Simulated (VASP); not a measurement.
# Ta2O5 (Pmmm) in VASP: a series of runs

The runs below take Ta2O5 through single point, with r2SCAN.

All numbers are computed with VASP 6.6.1; they aren't measurements. Logs are shortened: lines on timing, memory, paths and dates and some standing lists are left out, and cuts for length are marked.

## 1. The cell of the first run

Symmetry: Pmmm, No. 47, orthorhombic system. Conventional cell: a = 3.666 Å, b = 3.857 Å, c = 6.618 Å, α = 90.00°, β = 90.00°, γ = 90.00°. Ta (site symmetry mmm) has 6 O at 1.93 to 2.18 Å within 2.6 Å. Ta (site symmetry mmm) has 6 O at 1.83 to 2.12 Å within 2.4 Å. Within 2.6 Å of O (site symmetry mmm) lie 2 Ta at 1.93 Å. Within 3.0 Å of O (site symmetry mm2) lie 3 Ta at 2.12 to 2.18 Å and 9 O at 2.38 to 2.91 Å. Within 2.7 Å of O (site symmetry mmm) lie 2 Ta at 1.93 Å and 4 O at 2.66 Å. Within 2.4 Å of O (site symmetry mmm) lie 2 Ta at 1.83 Å.

## 2. Single point, r2SCAN (strain +0.000 along x and y, +0.025 along z)

Input file POSCAR:

```
Ta2O5
1.0
    3.6656528721      0.0000000000      0.0000000000
    0.0000000000      3.8573466781      0.0000000000
    0.0000000000      0.0000000000      6.6175924240
Ta O
2 5
Direct
    0.5000000000      0.0000000000      0.5000000000
    0.0000000000      0.0000000000      0.0000000000
    0.5000000000      0.5000000000      0.5000000000
    0.0000000000      0.0000000000      0.6796671575
    0.0000000000      0.5000000000      0.0000000000
    0.5000000000      0.0000000000      0.0000000000
    0.0000000000      0.0000000000      0.3203328425
```

Input file INCAR.step1:

```
PREC = Accurate
ENCUT = 520
ISMEAR = 0
SIGMA = 0.05
LREAL = F
LASPH = T
NELM = 100
NBANDS = 35
GGA = PE
ALGO = Normal
EDIFF = 1E-4
LWAVE = T
LCHARG = F
```

Input file INCAR.step2:

```
PREC = Accurate
ENCUT = 520
EDIFF = 1E-7
ISMEAR = 0
SIGMA = 0.05
LREAL = F
LASPH = T
NELM = 100
ALGO = Normal
ISIF = 2
LWAVE = F
LCHARG = T
METAGGA = R2SCAN
LMIXTAU = T
LELF = T
LVHAR = T
NBANDS = 35
ISTART = 1
```

Input file KPOINTS:

```
regular mesh
0
Gamma
  8 8 4
```

Potentials or basis: VASP PAW PBE potentials, release 64 (Ta_pv, O).

The run is started by

```bash
cat potpaw_PBE.64/Ta_pv/POTCAR potpaw_PBE.64/O/POTCAR > POTCAR
cp INCAR.step1 INCAR
mpirun -np 1 vasp_std > vasp.out
cp INCAR.step2 INCAR
mpirun -np 1 vasp_std > vasp.out
```

OUTCAR:

```text
PREC = Accurate
   ENCUT = 520
   EDIFF = 1E-7
   ISMEAR = 0
   LREAL = F
   LASPH = T
   NELM = 100
   ISIF = 2
   METAGGA = R2SCAN
   ISTART = 1

 ion  position               nearest neighbor table
   1  0.500  0.000  0.500-   3 1.93   3 1.93   7 2.18   4 2.18   4 2.18   7 2.18
   2  0.000  0.000  0.000-   6 1.83   6 1.83   5 1.93   5 1.93   4 2.12   7 2.12
   3  0.500  0.500  0.500-   1 1.93   1 1.93
   4  0.000  0.000  0.680-   2 2.12   1 2.18   1 2.18
   5  0.000  0.500  0.000-   2 1.93   2 1.93
   6  0.500  0.000  0.000-   2 1.83   2 1.83
   7  0.000  0.000  0.320-   2 2.12   1 2.18   1 2.18

  LATTYP: Found a simple orthorhombic cell.
 ALAT       =     3.6656528721
 B/A-ratio  =     1.0522945878
 C/A-ratio  =     1.8052970794

  Lattice vectors:

 A1 = (   3.6656528721,   0.0000000000,   0.0000000000)
 A2 = (   0.0000000000,   3.8573466781,   0.0000000000)
 A3 = (   0.0000000000,   0.0000000000,   6.6175924240)

Analysis of symmetry for initial positions (statically):
=====================================================================
 Subroutine PRICEL returns:
 Original cell was already a primitive cell.

 Routine SETGRP: Setting up the symmetry group for a
 simple orthorhombic supercell.

 Subroutine GETGRP returns: Found  8 space group operations
 (whereof  8 operations were pure point group operations)
 out of a pool of  8 trial point group operations.

The static configuration has the point symmetry D_2h.

Analysis of symmetry for dynamics (positions and initial velocities):
=====================================================================
 Subroutine PRICEL returns:
 Original cell was already a primitive cell.

 Routine SETGRP: Setting up the symmetry group for a
 simple orthorhombic supercell.

 Subroutine GETGRP returns: Found  8 space group operations
 (whereof  8 operations were pure point group operations)
 out of a pool of  8 trial point group operations.

The dynamic configuration has the point symmetry D_2h.

 Subroutine INISYM returns: Found  8 space group operations
 (whereof  8 operations are pure point group operations),
 and found     1 'primitive' translations

----------------------------------------------------------------------------------------

                                     Primitive cell

  volume of cell :      93.5707

  direct lattice vectors                    reciprocal lattice vectors
     3.665652872  0.000000000  0.000000000     0.272802700  0.000000000  0.000000000
     0.000000000  3.857346678  0.000000000     0.000000000  0.259245560  0.000000000
     0.000000000  0.000000000  6.617592424     0.000000000  0.000000000  0.151112359

  length of vectors
     3.665652872  3.857346678  6.617592424     0.272802700  0.259245560  0.151112359

  position of ions in fractional coordinates (direct lattice)
     0.500000000  0.000000000  0.500000000
     0.000000000  0.000000000  0.000000000
     0.500000000  0.500000000  0.500000000
     0.000000000  0.000000000  0.679667157
     0.000000000  0.500000000  0.000000000
     0.500000000  0.000000000  0.000000000
     0.000000000  0.000000000  0.320332843

  ion indices of the primitive-cell ions
   primitive index   ion index
                 1           1
                 2           2
                 3           3
                 4           4
                 5           5
                 6           6
                 7           7

----------------------------------------------------------------------------------------

 KPOINTS: regular mesh

Automatic generation of k-mesh.
 Grid dimensions read from file:
 generate k-points for:    8    8    4

 Generating k-lattice:

  Cartesian coordinates                     Fractional coordinates (reciprocal lattice)
     0.034100337  0.000000000  0.000000000     0.125000000  0.000000000  0.000000000
     0.000000000  0.032405695  0.000000000     0.000000000  0.125000000  0.000000000
     0.000000000  0.000000000  0.037778090     0.000000000  0.000000000  0.250000000

  Length of vectors
     0.034100337  0.032405695  0.037778090

  Shift w.r.t. Gamma in fractional coordinates (k-lattice)
     0.000000000  0.000000000  0.000000000

 Subroutine IBZKPT returns following result:
 ===========================================

 Found     75 irreducible k-points:

 Following reciprocal coordinates:
            Coordinates               Weight
  0.000000  0.000000  0.000000      1.000000
  0.125000  0.000000  0.000000      2.000000
  0.250000  0.000000  0.000000      2.000000
  0.375000  0.000000  0.000000      2.000000
  0.500000  0.000000  0.000000      1.000000
  0.000000  0.125000  0.000000      2.000000
[... 16 lines left out ...]
  0.250000  0.500000  0.000000      2.000000
  0.375000  0.500000  0.000000      2.000000
 [... further k-points ...]
   k-points           NKPTS =     75   k-points in BZ     NKDIM =     75   number of bands    NBANDS=     35
   number of dos      NEDOS =    301   number of ions     NIONS =      7
   total plane-waves  NPLWV =  42000
   dimension x,y,z NGX =    28 NGY =   30 NGZ =   50
   dimension x,y,z NGXF=    56 NGYF=   60 NGZF=  100
   ions per type =               2   5
   NGX,Y,Z   is equivalent  to a cutoff of  12.70, 12.93, 12.56 a.u.
   NGXF,Y,Z  is equivalent  to a cutoff of  25.40, 25.86, 25.12 a.u.
 SYSTEM =  unknown system
   PREC   = accura    normal or accurate (medium, high low for compatibility)
   ISTART =      1    job   : 0-new  1-cont  2-samecut
   ICHARG =      0    charge: 1-file 2-atom 10-const
   ISPIN  =      1    spin polarized calculation?
   LNONCOLLINEAR =      F non collinear calculations
   LSORBIT =      F    spin-orbit coupling
   LASPH  =      T    aspherical Exc in radial PAW
   ENCUT  =  520.0 eV  38.22 Ry    6.18 a.u.   6.82  7.17 12.30*2*pi/ulx,y,z
   NELM   =    100;   NELMIN=  2; NELMDL=  0     # of ELM steps
   EDIFF  = 0.1E-06   stopping-criterion for ELM
   LREAL  =      F    real-space projection
   EDIFFG = 0.1E-05   stopping-criterion for IOM
   NSW    =      0    number of steps for IOM
   IBRION =     -1    ionic relax: 0-MD 1-quasi-New 2-CG
   NFREE  =      0    steps in history (QN), initial steepest desc. (CG)
   ISIF   =      2    stress and relaxation
   ISYM   =      2    0-nonsym 1-usesym 2-fastsym
   POTIM  = 0.5000    time-step for ionic-motion
   TEBEG  =    0.0;   TEEND  =   0.0 temperature during run
   PSTRESS=    0.0 pullay stress
   NELECT =      52.0000    total number of electrons
   NUPDOWN=      -1.0000    fix difference up-down
   EMIN   =  10.00;   EMAX   =-10.00  energy-range for DOS
   EFERMI =   0.00;   METHOD = LEGACY
   ISMEAR =     0;   SIGMA  =   0.05  broadening in eV -4-tet -1-fermi 0-gaus
   EFERMI_NEDOS =   21; number of points for ismear=-14 and -15
   IALGO  =     38    algorithm
   IMIX   =      4    mixing-type and parameters
     AMIX     =   0.40;   BMIX     =  1.00
     AMIX_MAG =   1.60;   BMIX_MAG =  1.00
  volume/ion in A,a.u.               =      13.37        90.21
  Fermi-wavevector in a.u.,A,eV,Ry     =   1.345951  2.543479 24.648100  1.811584
  Thomas-Fermi vector in A             =   2.473822
   LORBIT       =      0    0 simple, 1 ext, 2 COOP (PROOUT), +10 PAW based schemes
   METAGGA = R2SCAN    functional components
   LHFCALC =     F    Hartree Fock is set to
   AEXX    =    0.0000 exact exchange contribution
   IVDW    =     0    specifies the selected vdW correction
   LEPSILON=     F    determine dielectric tensor
   LRPA    =     F    only Hartree local field effects (RPA)
 non-spin polarized calculation
 Gauss-broadening in eV      SIGMA  =   0.05
  energy-cutoff  :      520.00
  volume of cell :       93.57
 maximum number of plane-waves:      2558
 NGX is ok and might be reduce to    28
   NGX = 13   NGY = 15   NGZ = 25

 number of electron      52.0000002 magnetization

 Free energy of the ion-electron system (eV)
  ---------------------------------------------------
  ext. energy  EPLUGINS =         0.00000000
  ---------------------------------------------------
  free energy    TOTEN  =      -146.22445918 eV

  energy without entropy =     -146.22445918  energy(sigma->0) =     -146.22445918

 E-fermi :   2.1201     XC(G=0): -10.9735

 val. band max:        1.8471809417   @ k =   0.5000   0.5000   0.5000
 cond. band min:       2.5141422484   @ k =   0.5000   0.0000   0.0000
 fundamental gap:      0.6669613067
 Fermi energy:         2.1201235770

 k-point     1 :       0.0000    0.0000    0.0000
  band No.  band energies     occupation
      1     -36.1321      2.00000
      2     -35.8386      2.00000
      3     -35.7126      2.00000
      4     -33.8702      2.00000
      5     -33.7285      2.00000
      6     -33.5281      2.00000
[... 27 lines left out ...]
     34       8.3262      0.00000
     35       8.4657      0.00000

 k-point     2 :       0.1250    0.0000    0.0000
  band No.  band energies     occupation
      1     -36.1292      2.00000
      2     -35.8379      2.00000
      3     -35.7286      2.00000
      4     -33.9133      2.00000
      5     -33.7270      2.00000
      6     -33.5264      2.00000
[... 27 lines left out ...]
     34       7.9483      0.00000
     35       8.3888      0.00000

 k-point     3 :       0.2500    0.0000    0.0000
  band No.  band energies     occupation
      1     -36.1222      2.00000
      2     -35.8363      2.00000
      3     -35.7670      2.00000
      4     -34.0150      2.00000
      5     -33.7232      2.00000
      6     -33.5224      2.00000
[... 27 lines left out ...]
     34       7.2951      0.00000
     35       8.6104      0.00000
[... 723 lines left out ...]
 k-point    23 :       0.2500    0.5000    0.0000
  band No.  band energies     occupation
      1     -36.1173      2.00000
      2     -35.9690      2.00000
      3     -35.7620      2.00000
      4     -34.0095      2.00000
      5     -33.7178      2.00000
      6     -33.6675      2.00000
[... 27 lines left out ...]
     34       8.6061      0.00000
     35      10.2668      0.00000

 k-point    24 :       0.3750    0.5000    0.0000
  band No.  band energies     occupation
      1     -36.1103      2.00000
      2     -35.9670      2.00000
      3     -35.7999      2.00000
      4     -34.1078      2.00000
      5     -33.7140      2.00000
      6     -33.6631      2.00000
[... 27 lines left out ...]
     34       9.5119      0.00000
     35      10.2560      0.00000

 [... further k-points ...]
[... 5 lines left out ...]
  --------------------------------------------------------------------------------------
  -------------------------------------------------------------------------------------
  Total       -0.7891315      0.4367133     -3.8189914     -0.0000000      0.0000000      0.0000000
  in kB      -13.5120085      7.4776812    -65.3911894     -0.0000000      0.0000000      0.0000000
  external PRESSURE =     -23.8085056 kB  Pullay stress =       0.0000000 kB

 VOLUME and BASIS-vectors are now :
 -----------------------------------------------------------------------------
  energy-cutoff  :      520.00
  volume of cell :       93.57
      direct lattice vectors                 reciprocal lattice vectors
     3.665652872  0.000000000  0.000000000     0.272802700  0.000000000  0.000000000
     0.000000000  3.857346678  0.000000000     0.000000000  0.259245560  0.000000000
     0.000000000  0.000000000  6.617592424     0.000000000  0.000000000  0.151112359

 POSITION                                       TOTAL-FORCE (eV/Angst)
 -----------------------------------------------------------------------------------
      1.83283      0.00000      3.30880         0.000000      0.000000      0.000000
      0.00000      0.00000      0.00000         0.000000      0.000000      0.000000
      1.83283      1.92867      3.30880         0.000000      0.000000      0.000000
      0.00000      0.00000      4.49776         0.000000      0.000000      0.098763
      0.00000      1.92867      0.00000         0.000000      0.000000      0.000000
      1.83283      0.00000      0.00000         0.000000      0.000000      0.000000
      0.00000      0.00000      2.11983         0.000000      0.000000     -0.098763
 -----------------------------------------------------------------------------------
    total drift:                                0.000000      0.000000      0.000000

  FREE ENERGIE OF THE ION-ELECTRON SYSTEM (eV)
  ---------------------------------------------------
  free  energy   TOTEN  =      -146.2244591751 eV

  energy  without entropy=     -146.2244591751  energy(sigma->0) =     -146.22445918
```

Wall time 14 min (1 thread of Intel Xeon 8259CL, shared host); peak memory 0.34 GiB.

What came out:

* Free energy: -146.2245 eV
* Pressure: -2.4 GPa
* Largest force: 0.099 eV/Å
* Band gap on the k mesh: 0.67 eV (least direct gap 1.00 eV)

Forces on the atoms (eV/Å):
```
Ta   0.000  0.000  0.000
Ta   0.000  0.000  0.000
O    0.000  0.000  0.000
O    0.000  0.000  0.099
O    0.000  0.000  0.000
O    0.000  0.000  0.000
O    0.000  0.000 -0.099
```

Stress tensor (GPa, compression positive):
```
-1.35  0.00  0.00
 0.00  0.75  0.00
 0.00  0.00 -6.54
```

Caveat: the cell differs from its parent crystal (strain +0.000 along x and y, +0.025 along z); the stress differs along the axes, from -7 to 1 GPa; the PAW data sets were made with another functional, which shifts forces and pressure a little; spin-orbit coupling is left out, which moves the levels of the heavy elements.

## 3. Single point, r2SCAN (strain +0.000 along x and y, -0.050 along z)

Edit POSCAR of step 2 so:

```diff
@@ -4,3 +4,3 @@
     0.0000000000      3.8573466781      0.0000000000
-    0.0000000000      0.0000000000      6.6175924240
+    0.0000000000      0.0000000000      6.1333783442
 Ta O
```

Edit INCAR.step1 of step 2 so:

```diff
@@ -6,3 +6,3 @@
 LASPH = T
-NELM = 100
+NELM = 60
 NBANDS = 35
```

Input file INCAR.step2:

```
PREC = Accurate
ENCUT = 520
EDIFF = 1E-7
ISMEAR = 0
SIGMA = 0.05
LREAL = F
LASPH = T
NELM = 60
ALGO = Normal
ISIF = 2
LWAVE = F
LCHARG = F
METAGGA = R2SCAN
LMIXTAU = T
NBANDS = 35
ISTART = 1
```

Input file KPOINTS:

```
Automatic mesh
0
Gamma
  8 8 4
```

Potentials or basis: VASP PAW PBE potentials, release 64 (Ta_pv, O).

The run is started by

```bash
cat potpaw_PBE.64/Ta_pv/POTCAR potpaw_PBE.64/O/POTCAR > POTCAR
cp INCAR.step1 INCAR
mpirun -np 1 vasp_std > vasp.out
cp INCAR.step2 INCAR
mpirun -np 1 vasp_std > vasp.out
```

Wall time 5.4 min (1 thread of Intel Xeon 6975P-C (Granite Rapids), shared host); peak memory 0.33 GiB.

The run converged. Its results:

```
Free energy            : -145.9772 eV
Pressure               : 11.2 GPa
Largest force          : 0.694 eV/Å
Band gap on the k mesh : 0.51 eV (least direct gap 0.71 eV)
```

Forces in eV/Å, atoms in the order of the input:
```
Ta   0.000  0.000  0.000
Ta   0.000  0.000  0.000
O    0.000  0.000  0.000
O    0.000  0.000 -0.694
O    0.000  0.000  0.000
O    0.000  0.000  0.000
O    0.000  0.000  0.694
```

Stress tensor (GPa, compression positive):
```
 9.61  0.00  0.00
 0.00  3.42  0.00
 0.00  0.00 20.60
```

Levels at points of the mesh, in eV from the valence-band top:
```tsv
k point	band 23	band 24	band 25	band 26	band 27	band 28	band 29	band 30
(0.00, 0.00, 0.00)	-1.59	-0.90	-0.85	-0.72	0.74	1.16	1.46	2.68
(0.50, 0.00, 0.00)	-2.22	-1.65	-1.22	-1.21	0.51	0.65	2.81	3.66
(0.00, 0.50, 0.00)	-2.58	-1.84	-1.28	-0.81	1.03	2.75	4.22	4.23
(0.50, 0.50, 0.00)	-2.24	-1.84	-0.86	0.00	0.71	3.69	3.80	4.82
(0.00, 0.00, 0.50)	-2.17	-1.35	-0.87	-0.72	1.17	1.69	1.74	2.86
(0.50, 0.00, 0.50)	-2.53	-1.54	-1.23	-1.07	0.59	1.23	1.89	3.43
(0.00, 0.50, 0.50)	-2.60	-1.90	-1.90	-1.41	1.92	3.58	4.22	4.25
(0.50, 0.50, 0.50)	-3.36	-2.68	-0.95	0.00	1.32	3.50	3.84	4.73
```

Caveat: the cell differs from its parent crystal (strain +0.000 along x and y, -0.050 along z); the stress differs along the axes, from 3 to 21 GPa; the PAW data sets were made with another functional, which shifts forces and pressure a little; spin-orbit coupling is left out, which moves the levels of the heavy elements. A k mesh can miss the band edges.
